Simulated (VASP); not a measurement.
# NaTiO2 (R-3m) in VASP: a series of runs

NaTiO2 is run at these levels: PBEsol; tasks: single point.

Program: VASP 6.6.1. These are calculated values, not measurements. Logs are shortened: lines on timing, memory, paths and dates and some standing lists are left out, and cuts for length are marked.

### Step 1. The cell of the first run

Symmetry: R-3m, No. 166, trigonal system. Conventional cell: a = 2.898 Å, b = 2.898 Å, c = 16.035 Å, α = 90.00°, β = 90.00°, γ = 120.00°. Na (site symmetry -3m) has 6 O at 2.26 Å and 6 Na at 2.90 Å within 3.0 Å. Ti (site symmetry -3m) has 6 O at 2.03 Å within 2.7 Å. Within 2.7 Å of O (site symmetry 3m) lie 3 Ti at 2.03 Å and 3 Na at 2.26 Å.

### Step 2. Single point, PBEsol (9.72 Å³/atom)

The input, INCAR:

```
SYSTEM = NaTiO2
PREC = Accurate
ENCUT = 520
EDIFF = 1E-7
ISMEAR = 0
SIGMA = 0.1
LREAL = .FALSE.
LASPH = .TRUE.
NELM = 60
ALGO = Normal
ISIF = 2
LWAVE = .FALSE.
LCHARG = .FALSE.
GGA = PS
NBANDS = 24
```

The input, KPOINTS:

```
Automatic mesh
0
G
  18 18 18
  0 0 0
```

The input, POSCAR:

```
NaTiO2
1.0
    1.4490223849      0.8365934640      5.3451450837
   -1.4490223849      0.8365934640      5.3451450837
    0.0000000000     -1.6731869280      5.3451450837
Na Ti O
1 1 2
Direct
    0.0000000000      0.0000000000      0.0000000000
    0.5000000000      0.5000000000      0.5000000000
    0.7615944589      0.7615944589      0.7615944589
    0.2384055411      0.2384055411      0.2384055411
```

Potentials or basis: VASP PAW PBE potentials, release 64 (Na_pv, Ti_sv, O).

Command:

```sh
$ cat potpaw_PBE.64/Na_pv/POTCAR potpaw_PBE.64/Ti_sv/POTCAR potpaw_PBE.64/O/POTCAR > POTCAR
$ mpirun -np 1 vasp_std > vasp.out
```

OUTCAR:

```text
SYSTEM = NaTiO2
   PREC = Accurate
   ENCUT = 520
   EDIFF = 1E-7
   ISMEAR = 0
   LREAL = .FALSE.
   LASPH = .TRUE.
   NELM = 60
   ISIF = 2
   GGA = PS

 ion  position               nearest neighbor table
   1  0.000  0.000  0.000-   3 2.26   3 2.26   4 2.26   4 2.26   3 2.26   4 2.26
   2  0.500  0.500  0.500-   4 2.03   4 2.03   3 2.03   3 2.03   4 2.03   3 2.03
   3  0.762  0.762  0.762-   2 2.03   2 2.03   2 2.03   1 2.26   1 2.26   1 2.26
   4  0.238  0.238  0.238-   2 2.03   2 2.03   2 2.03   1 2.26   1 2.26   1 2.26

  LATTYP: Found a trigonal (rhomboedric) cell.
 ALAT       =     5.6009044325
 COS(alpha) =     0.8661359809

  Lattice vectors:

 A1 = (   1.4490223849,   0.8365934640,   5.3451450837)
 A2 = (  -1.4490223849,   0.8365934640,   5.3451450837)
 A3 = (   0.0000000000,  -1.6731869280,   5.3451450837)

Analysis of symmetry for initial positions (statically):
=====================================================================
 Subroutine PRICEL returns:
 Original cell was already a primitive cell.

 Routine SETGRP: Setting up the symmetry group for a
 trigonal (rhombohedral) supercell.

 Subroutine GETGRP returns: Found 12 space group operations
 (whereof 12 operations were pure point group operations)
 out of a pool of 12 trial point group operations.

The static configuration has the point symmetry D_3d.

Analysis of symmetry for dynamics (positions and initial velocities):
=====================================================================
 Subroutine PRICEL returns:
 Original cell was already a primitive cell.

 Routine SETGRP: Setting up the symmetry group for a
 trigonal (rhombohedral) supercell.

 Subroutine GETGRP returns: Found 12 space group operations
 (whereof 12 operations were pure point group operations)
 out of a pool of 12 trial point group operations.

The dynamic configuration has the point symmetry D_3d.

 Subroutine INISYM returns: Found 12 space group operations
 (whereof 12 operations are pure point group operations),
 and found     1 'primitive' translations

----------------------------------------------------------------------------------------

                                     Primitive cell

  volume of cell :      38.8777

  direct lattice vectors                    reciprocal lattice vectors
     1.449022385  0.836593464  5.345145084     0.345060232  0.199220618  0.062361887
    -1.449022385  0.836593464  5.345145084    -0.345060232  0.199220618  0.062361887
     0.000000000 -1.673186928  5.345145084     0.000000000 -0.398441235  0.062361887

  length of vectors
     5.600904432  5.600904432  5.600904432     0.403291982  0.403291982  0.403291982

  position of ions in fractional coordinates (direct lattice)
     0.000000000  0.000000000  0.000000000
     0.500000000  0.500000000  0.500000000
     0.761594459  0.761594459  0.761594459
     0.238405541  0.238405541  0.238405541

  ion indices of the primitive-cell ions
   primitive index   ion index
                 1           1
                 2           2
                 3           3
                 4           4

----------------------------------------------------------------------------------------

 KPOINTS: Automatic mesh

Automatic generation of k-mesh.
 Grid dimensions read from file:
 generate k-points for:   18   18   18

 Generating k-lattice:

  Cartesian coordinates                     Fractional coordinates (reciprocal lattice)
     0.019170013  0.011067812  0.003464549     0.055555556 -0.000000000  0.000000000
    -0.019170013  0.011067812  0.003464549    -0.000000000  0.055555556  0.000000000
     0.000000000 -0.022135624  0.003464549     0.000000000  0.000000000  0.055555556

  Length of vectors
     0.022405110  0.022405110  0.022405110

  Shift w.r.t. Gamma in fractional coordinates (k-lattice)
     0.000000000  0.000000000  0.000000000

 Subroutine IBZKPT returns following result:
 ===========================================

 Found    580 irreducible k-points:

 Following reciprocal coordinates:
            Coordinates               Weight
  0.000000  0.000000  0.000000      1.000000
  0.055556 -0.000000 -0.000000      6.000000
  0.111111 -0.000000 -0.000000      6.000000
  0.166667 -0.000000 -0.000000      6.000000
  0.222222 -0.000000  0.000000      6.000000
  0.277778 -0.000000 -0.000000      6.000000
[... 16 lines left out ...]
 -0.277778  0.055556  0.000000     12.000000
 -0.222222  0.055556  0.000000     12.000000
 [... further k-points ...]
   k-points           NKPTS =    580   k-points in BZ     NKDIM =    580   number of bands    NBANDS=     24
   number of dos      NEDOS =    301   number of ions     NIONS =      4
   total plane-waves  NPLWV =  74088
   dimension x,y,z NGX =    42 NGY =   42 NGZ =   42
   dimension x,y,z NGXF=    84 NGYF=   84 NGZF=   84
   ions per type =               1   1   2
   NGX,Y,Z   is equivalent  to a cutoff of  12.47, 12.47, 12.47 a.u.
   NGXF,Y,Z  is equivalent  to a cutoff of  24.93, 24.93, 24.93 a.u.
 SYSTEM =  NaTiO2
   PREC   = accura    normal or accurate (medium, high low for compatibility)
   ISTART =      0    job   : 0-new  1-cont  2-samecut
   ICHARG =      2    charge: 1-file 2-atom 10-const
   ISPIN  =      1    spin polarized calculation?
   LNONCOLLINEAR =      F non collinear calculations
   LSORBIT =      F    spin-orbit coupling
   LASPH  =      T    aspherical Exc in radial PAW
   ENCUT  =  520.0 eV  38.22 Ry    6.18 a.u.  10.41 10.41 10.41*2*pi/ulx,y,z
   NELM   =     60;   NELMIN=  2; NELMDL= -5     # of ELM steps
   EDIFF  = 0.1E-06   stopping-criterion for ELM
   LREAL  =      F    real-space projection
   EDIFFG = 0.1E-05   stopping-criterion for IOM
   NSW    =      0    number of steps for IOM
   IBRION =     -1    ionic relax: 0-MD 1-quasi-New 2-CG
   NFREE  =      0    steps in history (QN), initial steepest desc. (CG)
   ISIF   =      2    stress and relaxation
   ISYM   =      2    0-nonsym 1-usesym 2-fastsym
   POTIM  = 0.5000    time-step for ionic-motion
   TEBEG  =    0.0;   TEEND  =   0.0 temperature during run
   PSTRESS=    0.0 pullay stress
   NELECT =      31.0000    total number of electrons
   NUPDOWN=      -1.0000    fix difference up-down
   EMIN   =  10.00;   EMAX   =-10.00  energy-range for DOS
   EFERMI =   0.00;   METHOD = LEGACY
   ISMEAR =     0;   SIGMA  =   0.10  broadening in eV -4-tet -1-fermi 0-gaus
   EFERMI_NEDOS =   21; number of points for ismear=-14 and -15
   IALGO  =     38    algorithm
   IMIX   =      4    mixing-type and parameters
     AMIX     =   0.40;   BMIX     =  1.00
     AMIX_MAG =   1.60;   BMIX_MAG =  1.00
  volume/ion in A,a.u.               =       9.72        65.59
  Fermi-wavevector in a.u.,A,eV,Ry     =   1.518082  2.868759 31.355628  2.304574
  Thomas-Fermi vector in A             =   2.627251
   LORBIT       =      0    0 simple, 1 ext, 2 COOP (PROOUT), +10 PAW based schemes
   GGA     = PS    functional components
   LHFCALC =     F    Hartree Fock is set to
   AEXX    =    0.0000 exact exchange contribution
   IVDW    =     0    specifies the selected vdW correction
   LEPSILON=     F    determine dielectric tensor
   LRPA    =     F    only Hartree local field effects (RPA)
 non-spin polarized calculation
 Gauss-broadening in eV      SIGMA  =   0.10
  energy-cutoff  :      520.00
  volume of cell :       38.88
 maximum number of plane-waves:      1082
 NGX is ok and might be reduce to    42
   NGX = 21   NGY = 21   NGZ = 21

 number of electron      31.0000006 magnetization

 Free energy of the ion-electron system (eV)
  ---------------------------------------------------
  ext. energy  EPLUGINS =         0.00000000
  ---------------------------------------------------
  free energy    TOTEN  =       -30.17546961 eV

  energy without entropy =      -30.16699553  energy(sigma->0) =      -30.17123257

 E-fermi :   8.0780     XC(G=0): -11.8834

 val. band max:        8.0772720080   @ k =   0.5000   0.3333   0.2778
 cond. band min:       8.0783759814   @ k =  -0.4444   0.1667   0.0000
 fundamental gap:      0.0011039735
 Fermi energy:         8.0779891819

 k-point     1 :       0.0000    0.0000    0.0000
  band No.  band energies     occupation
      1     -49.8803      2.00000
      2     -26.3101      2.00000
      3     -25.9984      2.00000
      4     -25.9984      2.00000
      5     -16.1766      2.00000
      6     -15.9178      2.00000
[... 16 lines left out ...]
     23      16.5249      0.00000
     24      22.5936      0.00000

 k-point     2 :       0.0556   -0.0000   -0.0000
  band No.  band energies     occupation
      1     -49.8773      2.00000
      2     -26.3042      2.00000
      3     -26.0216      2.00000
      4     -26.0029      2.00000
      5     -16.1720      2.00000
      6     -15.9316      2.00000
[... 16 lines left out ...]
     23      16.5573      0.00000
     24      22.3771      0.00000

 k-point     3 :       0.1111   -0.0000   -0.0000
  band No.  band energies     occupation
      1     -49.8684      2.00000
      2     -26.2873      2.00000
      3     -26.0877      2.00000
      4     -26.0156      2.00000
      5     -16.1584      2.00000
      6     -15.9705      2.00000
[... 16 lines left out ...]
     23      16.6594      0.00000
     24      21.8483      0.00000
[... 514 lines left out ...]
 k-point    23 :      -0.2778    0.0556    0.0000
  band No.  band energies     occupation
      1     -49.8103      2.00000
      2     -26.4958      2.00000
      3     -26.1742      2.00000
      4     -26.1061      2.00000
      5     -16.2020      2.00000
      6     -16.0601      2.00000
[... 16 lines left out ...]
     23      17.7360      0.00000
     24      20.1210      0.00000

 k-point    24 :      -0.2222    0.0556    0.0000
  band No.  band energies     occupation
      1     -49.8277      2.00000
      2     -26.3775      2.00000
      3     -26.2075      2.00000
      4     -26.0797      2.00000
      5     -16.1380      2.00000
      6     -16.0881      2.00000
[... 16 lines left out ...]
     23      17.4161      0.00000
     24      20.3827      0.00000

 [... further k-points ...]

------------------------ aborting loop because EDIFF is reached ----------------------------------------

  FORCE on cell =-STRESS in cart. coord.  units (eV):
  Direction    XX          YY          ZZ          XY          YZ          ZX
  --------------------------------------------------------------------------------------
  -------------------------------------------------------------------------------------
  Total        2.4798172      2.4798172      2.4857766      0.0000000     -0.0000000      0.0000000
  in kB      102.1950673    102.1950674    102.4406606      0.0000000     -0.0000000      0.0000000
  external PRESSURE =     102.2769318 kB  Pullay stress =       0.0000000 kB

 VOLUME and BASIS-vectors are now :
 -----------------------------------------------------------------------------
  energy-cutoff  :      520.00
  volume of cell :       38.88
      direct lattice vectors                 reciprocal lattice vectors
     1.449022385  0.836593464  5.345145084     0.345060232  0.199220618  0.062361887
    -1.449022385  0.836593464  5.345145084    -0.345060232  0.199220618  0.062361887
     0.000000000 -1.673186928  5.345145084     0.000000000 -0.398441235  0.062361887

 POSITION                                       TOTAL-FORCE (eV/Angst)
 -----------------------------------------------------------------------------------
      0.00000      0.00000      0.00000         0.000000     -0.000000     -0.000000
      0.00000      0.00000      8.01772         0.000000      0.000000     -0.000000
      0.00000      0.00000     12.21250         0.000000     -0.000000     -0.022280
      0.00000      0.00000      3.82294         0.000000      0.000000      0.022280
 -----------------------------------------------------------------------------------
    total drift:                                0.000000      0.000000     -0.000000

  FREE ENERGIE OF THE ION-ELECTRON SYSTEM (eV)
  ---------------------------------------------------
  free  energy   TOTEN  =       -30.1754696105 eV

  energy  without entropy=      -30.1669955270  energy(sigma->0) =      -30.17123257
```

It took 12 min on 1 thread of Intel Xeon 6975P-C (Granite Rapids), shared host; peak memory 0.66 GiB.

What came out:

```yaml
Free_energy: -30.1755 eV
Pressure: 10.2 GPa
Largest_force: 0.022 eV/Å
Band_gap_on_the_k_mesh: zero (an odd number of electrons rules out a gap without spin polarisation)
```

Forces on the atoms (eV/Å):
```
Na   0.000  0.000  0.000
Ti   0.000  0.000  0.000
O    0.000  0.000 -0.022
O    0.000  0.000  0.022
```

Caveat: the cell stands under pressure; the PAW data sets were made with another functional, which shifts forces and pressure a little; an odd number of electrons without spin polarisation forces a metal; a magnetic or distorted state may lie lower; semilocal functionals often make such compounds metallic where correlation or magnetic order opens a gap, which also shifts bond lengths.

### Step 3. Single point, PBEsol (10.03 Å³/atom)

This run uses another cell than the first one, of 10.03 Å³/atom.

The input, INCAR:

```
ALGO = Normal ; EDIFF = 1E-6
ENCUT = 520 ; GGA = PS
ISIF = 2 ; ISMEAR = 0
LASPH = True ; LCHARG = False
LREAL = False ; LWAVE = False
NBANDS = 24 ; NELM = 60
PREC = Accurate ; SIGMA = 0.1
```

The input, KPOINTS:

```
k-points
0
Gamma
  18 18 18
```

The input, POSCAR:

```
NaTiO2
1.0
    1.4628782024      0.8445931239      5.4117438239
   -1.4628782024      0.8445931239      5.4117438239
    0.0000000000     -1.6891862479      5.4117438239
Na Ti O
1 1 2
Direct
    0.0000000000      0.0000000000      0.0000000000
    0.5000000000      0.5000000000      0.5000000000
    0.7625206468      0.7625206468      0.7625206468
    0.2374793532      0.2374793532      0.2374793532
```

Potentials or basis: VASP PAW PBE potentials, release 64 (Na_pv, Ti_sv, O).

Command:

```sh
$ cat potpaw_PBE.64/Na_pv/POTCAR potpaw_PBE.64/Ti_sv/POTCAR potpaw_PBE.64/O/POTCAR > POTCAR
$ mpirun -np 1 vasp_std > vasp.out
```

It took 14 min on 1 thread of Intel Xeon 6975P-C (Granite Rapids), shared host; peak memory 0.67 GiB.

Results (log left out):

- Free energy: -30.2348 eV
- Pressure: 5.0 GPa
- Largest force: 0.026 eV/Å
- Band gap on the k mesh: zero (an odd number of electrons rules out a gap without spin polarisation)

Forces in eV/Å, atoms in the order of the input:
```
Na   0.000  0.000  0.000
Ti   0.000  0.000  0.000
O    0.000  0.000 -0.026
O    0.000  0.000  0.026
```

Levels at points of the mesh, in eV from the Fermi level:
| k point | band 13 | band 14 | band 15 | band 16 | band 17 | band 18 | band 19 | band 20 |
| --- | --- | --- | --- | --- | --- | --- | --- | --- |
| (0.00, 0.00, 0.00) | -4.33 | -3.67 | -3.67 | 0.29 | 0.29 | 0.67 | 2.46 | 3.17 |
| (0.50, 0.00, 0.00) | -5.74 | -5.06 | -4.46 | -0.62 | 1.77 | 1.90 | 3.52 | 3.62 |
| (0.50, 0.50, 0.00) | -5.74 | -4.82 | -4.46 | -0.89 | 1.77 | 1.91 | 3.64 | 3.76 |
| (0.50, 0.50, 0.50) | -5.64 | -3.75 | -3.75 | 0.30 | 0.30 | 0.89 | 3.23 | 3.23 |

Caveat: the cell stands under pressure; the PAW data sets were made with another functional, which shifts forces and pressure a little; an odd number of electrons without spin polarisation forces a metal; a magnetic or distorted state may lie lower; semilocal functionals often make such compounds metallic where correlation or magnetic order opens a gap, which also shifts bond lengths.

### Step 4. Single point, PBEsol

This run uses another cell than the first one, of 10.34 Å³/atom.

The input, INCAR:

```
SYSTEM = NaTiO2
ALGO = Normal ; EDIFF = 1E-6
ENCUT = 520 ; GGA = PS
ISIF = 2 ; ISMEAR = 0
LASPH = .True. ; LCHARG = .False.
LREAL = .False. ; LWAVE = .False.
NBANDS = 24 ; NELM = 80
PREC = Accurate ; SIGMA = 0.1
```

The input, KPOINTS:

```
k-points
0
Gamma
  18 18 18
  0 0 0
```

The input, POSCAR:

```
NaTiO2
1.0
    1.4760340623      0.8521886632      5.4801074499
   -1.4760340623      0.8521886632      5.4801074499
    0.0000000000     -1.7043773264      5.4801074499
Na Ti O
1 1 2
Direct
    0.0000000000      0.0000000000      0.0000000000
    0.5000000000      0.5000000000      0.5000000000
    0.7634478001      0.7634478001      0.7634478001
    0.2365521999      0.2365521999      0.2365521999
```

Command:

```sh
$ cat potpaw_PBE.64/Na_pv/POTCAR potpaw_PBE.64/Ti_sv/POTCAR potpaw_PBE.64/O/POTCAR > POTCAR
$ mpirun -np 1 vasp_std > vasp.out
```

It took 17 min on 1 thread of Intel Xeon 6975P-C (Granite Rapids), shared host; peak memory 0.74 GiB.

Results (log left out):

```
Free energy            : -30.2567 eV
Pressure               : 0.6 GPa
Largest force          : 0.027 eV/Å
Band gap on the k mesh : zero (an odd number of electrons rules out a gap without spin polarisation)
```

Forces in eV/Å, atoms in the order of the input:
```
Na   0.000  0.000  0.000
Ti   0.000  0.000  0.000
O    0.000  0.000 -0.027
O    0.000  0.000  0.027
```

Levels at points of the mesh, in eV from the Fermi level:
```csv
k point,band 14,band 15,band 16,band 17,band 18,band 19
"(0.00, 0.00, 0.00)",-3.66,-3.66,0.26,0.26,0.66,2.16
"(0.50, 0.00, 0.00)",-5.01,-4.45,-0.59,1.67,1.78,3.37
"(0.50, 0.50, 0.00)",-4.79,-4.45,-0.84,1.67,1.80,3.53
"(0.50, 0.50, 0.50)",-3.72,-3.72,0.27,0.27,0.87,3.14
```

Caveat: the PAW data sets were made with another functional, which shifts forces and pressure a little; an odd number of electrons without spin polarisation forces a metal; a magnetic or distorted state may lie lower; semilocal functionals often make such compounds metallic where correlation or magnetic order opens a gap, which also shifts bond lengths.

### Step 5. Overview

| cell | gap on the mesh (eV) | pressure (GPa) | largest force (eV/Å) |
| --- | --- | --- | --- |
| a = 5.601 Å, angles 30.0°, 4 atoms, atomic positions A | none | 10.2 | 0.02 |
| a = 5.669 Å, angles 29.9°, 4 atoms, atomic positions B | none | 5.0 | 0.03 |
| a = 5.739 Å, angles 29.8°, 4 atoms, atomic positions C | none | 0.6 | 0.03 |

Alike in all rows: task single point; level PBEsol; potentials or basis VASP PAW PBE potentials, release 64 (Na_pv, Ti_sv, O); no spin polarisation; k mesh 18 × 18 × 18; cutoff (eV) 520; smearing gaussian 0.1 eV.

Caveats: the PAW data sets were made with another functional, which shifts forces and pressure a little; an odd number of electrons without spin polarisation forces a metal; a magnetic or distorted state may lie lower; semilocal functionals often make such compounds metallic where correlation or magnetic order opens a gap, which also shifts bond lengths; the cell stands under pressure (at least some runs).

Total energies depend on the potentials used, so only differences within one code and one set of settings carry meaning.
